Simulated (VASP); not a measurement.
# Te8MoW3 (P-6m2) in VASP: further runs

The runs below take Te8MoW3 through single point, with PBE.

Program: VASP 6.6.1. These are calculated values, not measurements. Logs are shortened: lines on timing, memory, paths and dates and some standing lists are left out, and cuts for length are marked.

## Step 1: The cell of the first run

It takes space group P-6m2 (No. 187, hexagonal). The conventional cell has a = 3.558 Å, b = 3.558 Å, c = 35.190 Å, α = 90.00°, β = 90.00°, γ = 120.00°. Te (site symmetry 3m) has 3 Mo at 2.74 Å and 6 Te at 3.56 Å within 3.6 Å. Within 3.6 Å of Te (site symmetry 3m) lie 3 W at 2.74 Å and 6 Te at 3.56 Å. Within 3.6 Å of Te (site symmetry 3m) lie 3 W at 2.74 Å and 6 Te at 3.56 Å. Within 3.6 Å of Te (site symmetry 3m) lie 3 W at 2.74 Å and 6 Te at 3.56 Å. Within 3.6 Å of Mo (site symmetry -6m2) lie 6 Te at 2.74 Å and 6 Mo at 3.56 Å. W (site symmetry 3m) has 6 Te at 2.74 Å and 6 W at 3.56 Å within 3.6 Å. Within 3.6 Å of W (site symmetry -6m2) lie 6 Te at 2.74 Å and 6 W at 3.56 Å.

## Step 2: Single point, PBE

Contents of INCAR:

```
PREC = Accurate
ENCUT = 500
EDIFF = 1E-6
ISMEAR = 0
SIGMA = 0.01
LREAL = False
LASPH = True
NELM = 120
ALGO = Normal
ISIF = 2
LWAVE = False
LCHARG = True
GGA = PE
LELF = True
LVHAR = True
NBANDS = 64
GGA_COMPAT = False
```

Contents of KPOINTS:

```
Automatic mesh
0
Gamma
  12 12 1
```

Contents of POSCAR:

```
Te8MoW3
1.0
    3.5576833275      0.0000000000      0.0000000000
   -1.7788416638      3.0810441402      0.0000000000
    0.0000000000      0.0000000000     35.1904041330
Te Mo W
8 1 3
Direct
    0.3333333333      0.6666666667      0.9486482519
    0.3333333333      0.6666666667      0.1983617830
    0.3333333333      0.6666666667      0.4484473155
    0.3333333333      0.6666666667      0.6985325738
    0.3333333333      0.6666666667      0.8016382170
    0.3333333333      0.6666666667      0.0513517481
    0.3333333333      0.6666666667      0.3014674262
    0.3333333333      0.6666666667      0.5515526845
    0.0000000000      0.0000000000      0.0000000000
    0.0000000000      0.0000000000      0.7500852166
    0.0000000000      0.0000000000      0.2499147834
    0.0000000000      0.0000000000      0.5000000000
```

Potentials or basis: VASP PAW PBE potentials, release 64 (Te, Mo_sv, W_sv).

The run is started by

```bash
$ cat potpaw_PBE.64/Te/POTCAR potpaw_PBE.64/Mo_sv/POTCAR potpaw_PBE.64/W_sv/POTCAR > POTCAR
$ mpirun -np 1 vasp_std > vasp.out
```

OUTCAR:

```text
PREC = Accurate
   ENCUT = 500
   EDIFF = 1E-6
   ISMEAR = 0
   LREAL = False
   LASPH = True
   NELM = 120
   ISIF = 2
   GGA = PE

 ion  position               nearest neighbor table
   1  0.333  0.667  0.949-   9 2.74   9 2.74   9 2.74   6 3.61
   2  0.333  0.667  0.198-  11 2.74  11 2.74  11 2.74   7 3.63
   3  0.333  0.667  0.448-  12 2.74  12 2.74  12 2.74   8 3.63
   4  0.333  0.667  0.699-  10 2.74  10 2.74  10 2.74   5 3.63
   5  0.333  0.667  0.802-  10 2.74  10 2.74  10 2.74   4 3.63
   6  0.333  0.667  0.051-   9 2.74   9 2.74   9 2.74   1 3.61
   7  0.333  0.667  0.301-  11 2.74  11 2.74  11 2.74   2 3.63
   8  0.333  0.667  0.552-  12 2.74  12 2.74  12 2.74   3 3.63
   9  0.000  0.000  0.000-   1 2.74   6 2.74   1 2.74   6 2.74   1 2.74   6 2.74
  10  0.000  0.000  0.750-   4 2.74   4 2.74   4 2.74   5 2.74   5 2.74   5 2.74
  11  0.000  0.000  0.250-   7 2.74   7 2.74   7 2.74   2 2.74   2 2.74   2 2.74
  12  0.000  0.000  0.500-   3 2.74   8 2.74   3 2.74   8 2.74   3 2.74   8 2.74

  LATTYP: Found a hexagonal cell.
 ALAT       =     3.5576833275
 C/A-ratio  =     9.8913818048

  Lattice vectors:

 A1 = (   3.5576833275,   0.0000000000,   0.0000000000)
 A2 = (  -1.7788416638,   3.0810441402,   0.0000000000)
 A3 = (   0.0000000000,   0.0000000000,  35.1904041330)

Analysis of symmetry for initial positions (statically):
=====================================================================
 Subroutine PRICEL returns:
 Original cell was already a primitive cell.

 Routine SETGRP: Setting up the symmetry group for a
 hexagonal supercell.

 Subroutine GETGRP returns: Found 12 space group operations
 (whereof 12 operations were pure point group operations)
 out of a pool of 24 trial point group operations.

The static configuration has the point symmetry D_3h.

Analysis of symmetry for dynamics (positions and initial velocities):
=====================================================================
 Subroutine PRICEL returns:
 Original cell was already a primitive cell.

 Routine SETGRP: Setting up the symmetry group for a
 hexagonal supercell.

 Subroutine GETGRP returns: Found 12 space group operations
 (whereof 12 operations were pure point group operations)
 out of a pool of 24 trial point group operations.

The dynamic configuration has the point symmetry D_3h.
[... 121 lines left out ...]
   POTIM  = 0.5000    time-step for ionic-motion
   TEBEG  =    0.0;   TEEND  =   0.0 temperature during run
   PSTRESS=    0.0 pullay stress
   NELECT =     104.0000    total number of electrons
   NUPDOWN=      -1.0000    fix difference up-down
   EMIN   =  10.00;   EMAX   =-10.00  energy-range for DOS
   EFERMI =   0.00;   METHOD = LEGACY
   ISMEAR =     0;   SIGMA  =   0.01  broadening in eV -4-tet -1-fermi 0-gaus
   EFERMI_NEDOS =   21; number of points for ismear=-14 and -15
   IALGO  =     38    algorithm
   IMIX   =      4    mixing-type and parameters
     AMIX     =   0.40;   BMIX     =  1.00
     AMIX_MAG =   1.60;   BMIX_MAG =  1.00
  volume/ion in A,a.u.               =      32.14       216.92
  Fermi-wavevector in a.u.,A,eV,Ry     =   1.057603  1.998580 15.218452  1.118525
  Thomas-Fermi vector in A             =   2.192882
   LORBIT       =      0    0 simple, 1 ext, 2 COOP (PROOUT), +10 PAW based schemes
   GGA     = PE    functional components
   LHFCALC =     F    Hartree Fock is set to
   AEXX    =    0.0000 exact exchange contribution
   IVDW    =     0    specifies the selected vdW correction
   LEPSILON=     F    determine dielectric tensor
   LRPA    =     F    only Hartree local field effects (RPA)
 non-spin polarized calculation
 Gauss-broadening in eV      SIGMA  =   0.01
  energy-cutoff  :      500.00
  volume of cell :      385.74
 maximum number of plane-waves:      9933
 NGX is ok and might be reduce to    28
   NGX = 13   NGY = 13   NGZ =129

 number of electron     104.0000001 magnetization

 Free energy of the ion-electron system (eV)
  ---------------------------------------------------
  ext. energy  EPLUGINS =         0.00000000
  ---------------------------------------------------
  free energy    TOTEN  =       -76.35890762 eV

  energy without entropy =      -76.35890762  energy(sigma->0) =      -76.35890762

 E-fermi :   5.4119     XC(G=0):  -8.8196

 val. band max:        5.1843038545   @ k =   0.3333   0.3333   0.0000
 cond. band min:       6.0538143151   @ k =   0.3333   0.3333   0.0000
 fundamental gap:      0.8695104606
 Fermi energy:         5.4119426567

 k-point     1 :       0.0000    0.0000    0.0000
  band No.  band energies     occupation
      1     -68.7917      2.00000
      2     -68.7917      2.00000
      3     -68.7916      2.00000
      4     -55.7077      2.00000
      5     -32.9941      2.00000
      6     -32.9941      2.00000
[... 1262 lines left out ...]
     63       7.9844      0.00000
     64       8.0451      0.00000

------------------------ aborting loop because EDIFF is reached ----------------------------------------

  FORCE on cell =-STRESS in cart. coord.  units (eV):
  Direction    XX          YY          ZZ          XY          YZ          ZX
  --------------------------------------------------------------------------------------
  -------------------------------------------------------------------------------------
  Total       -0.0033184     -0.0033184      0.1798971      0.0000000      0.0000000      0.0000000
  in kB       -0.0137832     -0.0137832      0.7472145      0.0000000      0.0000000      0.0000000
  external PRESSURE =       0.2398827 kB  Pullay stress =       0.0000000 kB

 VOLUME and BASIS-vectors are now :
 -----------------------------------------------------------------------------
  energy-cutoff  :      500.00
  volume of cell :      385.74
      direct lattice vectors                 reciprocal lattice vectors
     3.557683327  0.000000000  0.000000000     0.281081791  0.162282647  0.000000000
    -1.778841664  3.081044140  0.000000000     0.000000000  0.324565295  0.000000000
     0.000000000  0.000000000 35.190404133     0.000000000  0.000000000  0.028416838

 POSITION                                       TOTAL-FORCE (eV/Angst)
 -----------------------------------------------------------------------------------
     -0.00000      2.05403     33.38332        -0.000000      0.000000     -0.012660
     -0.00000      2.05403      6.98043        -0.000000      0.000000     -0.016992
     -0.00000      2.05403     15.78104        -0.000000      0.000000     -0.016908
     -0.00000      2.05403     24.58164         0.000000     -0.000000     -0.016946
     -0.00000      2.05403     28.20997         0.000000      0.000000      0.016992
     -0.00000      2.05403      1.80709        -0.000000      0.000000      0.012660
     -0.00000      2.05403     10.60876         0.000000     -0.000000      0.016946
     -0.00000      2.05403     19.40936         0.000000      0.000000      0.016908
      0.00000      0.00000      0.00000        -0.000000      0.000000      0.000000
      0.00000      0.00000     26.39580         0.000000     -0.000000     -0.000076
      0.00000      0.00000      8.79460         0.000000     -0.000000      0.000076
      0.00000      0.00000     17.59520         0.000000      0.000000      0.000000
 -----------------------------------------------------------------------------------
    total drift:                                0.000001     -0.000000      0.000000

  FREE ENERGIE OF THE ION-ELECTRON SYSTEM (eV)
  ---------------------------------------------------
  free  energy   TOTEN  =       -76.3589076218 eV

  energy  without entropy=      -76.3589076218  energy(sigma->0) =      -76.35890762
```

stdout:

```text
POSCAR found type information on POSCAR TeMoW
 POSCAR found :  3 types and      12 ions
 scaLAPACK will be used
 LDA part: xc-table for (Slater+PW92), standard interpolation
 POSCAR, INCAR and KPOINTS ok, starting setup
 FFT: planning ... GRIDC
 FFT: planning ... GRID_SOFT
 FFT: planning ... GRID
 WAVECAR not read
 entering main loop
```

Wall time 16 min (1 thread of Intel Xeon 6975P-C, shared host); peak memory 0.74 GiB.

Results:

- Free energy: -76.3589 eV
- Pressure: 0.0 GPa
- Largest force: 0.017 eV/Å
- Band gap on the k mesh: 0.87 eV, direct

Forces in eV/Å, atoms in the order of the input:
```
Te   0.000  0.000 -0.013
Te   0.000  0.000 -0.017
Te   0.000  0.000 -0.017
Te   0.000  0.000 -0.017
Te   0.000  0.000  0.017
Te   0.000  0.000  0.013
Te   0.000  0.000  0.017
Te   0.000  0.000  0.017
Mo   0.000  0.000  0.000
W    0.000  0.000  0.000
W    0.000  0.000  0.000
W    0.000  0.000  0.000
```

Caveat: spin-orbit coupling is left out, which moves the levels of the heavy elements; this functional lacks dispersion, which binds the layers, so the pressure and a relaxed spacing across them are unreliable. A k mesh can miss the band edges.

## Step 3: Single point, PBE

Contents of INCAR:

```
SYSTEM = Te8MoW3
  PREC = Accurate
  ENCUT = 500
  EDIFF = 1E-6
  ISMEAR = 0
  SIGMA = 0.02
  LREAL = .False.
  LASPH = .True.
  NELM = 120
  ALGO = Normal
  ISIF = 2
  LWAVE = .False.
  LCHARG = .False.
  GGA = PE
  NBANDS = 64
  GGA_COMPAT = .False.
```

Contents of KPOINTS:

```
regular mesh
0
Gamma
  12 12 1
  0 0 0
```

Contents of POSCAR:

```
Te8MoW3
1.0
    3.5576842097      0.0000000000      0.0000000000
   -1.7788421049      3.0810449043      0.0000000000
    0.0000000000      0.0000000000     35.1905347210
Te Mo W
8 1 3
Direct
    0.3333333333      0.6666666667      0.9486534772
    0.3333333333      0.6666666667      0.1983658089
    0.3333333333      0.6666666667      0.4484480598
    0.3333333333      0.6666666667      0.6985301221
    0.3333333333      0.6666666667      0.8016341911
    0.3333333333      0.6666666667      0.0513465228
    0.3333333333      0.6666666667      0.3014698779
    0.3333333333      0.6666666667      0.5515519402
    0.0000000000      0.0000000000      0.0000000000
    0.0000000000      0.0000000000      0.7500820365
    0.0000000000      0.0000000000      0.2499179635
    0.0000000000      0.0000000000      0.5000000000
```

Potentials or basis: VASP PAW PBE potentials, release 64 (Te, Mo_sv, W_sv).

The run is started by

```bash
$ cat potpaw_PBE.64/Te/POTCAR potpaw_PBE.64/Mo_sv/POTCAR potpaw_PBE.64/W_sv/POTCAR > POTCAR
$ mpirun -np 1 vasp_std > vasp.out
```

Run time: 8.7 min. Hardware: 1 thread of Intel Xeon Platinum 8488C (Sapphire Rapids), shared host; peak memory 0.73 GiB.

It converged, with:

```yaml
Free_energy: -76.3589 eV
Pressure: 0.0 GPa
Largest_force: 0.017 eV/Å
Band_gap_on_the_k_mesh: 0.87 eV, direct
```

Forces in eV/Å, atoms in the order of the input:
```
Te   0.000  0.000 -0.015
Te   0.000  0.000 -0.017
Te   0.000  0.000 -0.017
Te   0.000  0.000 -0.017
Te   0.000  0.000  0.017
Te   0.000  0.000  0.015
Te   0.000  0.000  0.017
Te   0.000  0.000  0.017
Mo   0.000  0.000  0.000
W    0.000  0.000  0.000
W    0.000  0.000  0.000
W    0.000  0.000  0.000
```

Stress tensor (GPa, compression positive):
```
0.00 0.00 0.00
0.00 0.00 0.00
0.00 0.00 0.08
```

Levels at points of the mesh, in eV from the valence-band top:
```csv
k point,band 50,band 51,band 52,band 53,band 54,band 55
"(0.00, 0.00, 0.00)",-0.55,-0.49,-0.40,2.84,2.84,3.03
"(0.50, 0.00, 0.00)",-0.55,-0.55,-0.52,1.19,1.52,1.70
```

Caveat: spin-orbit coupling is left out, which moves the levels of the heavy elements; this functional lacks dispersion, which binds the layers, so the pressure and a relaxed spacing across them are unreliable.
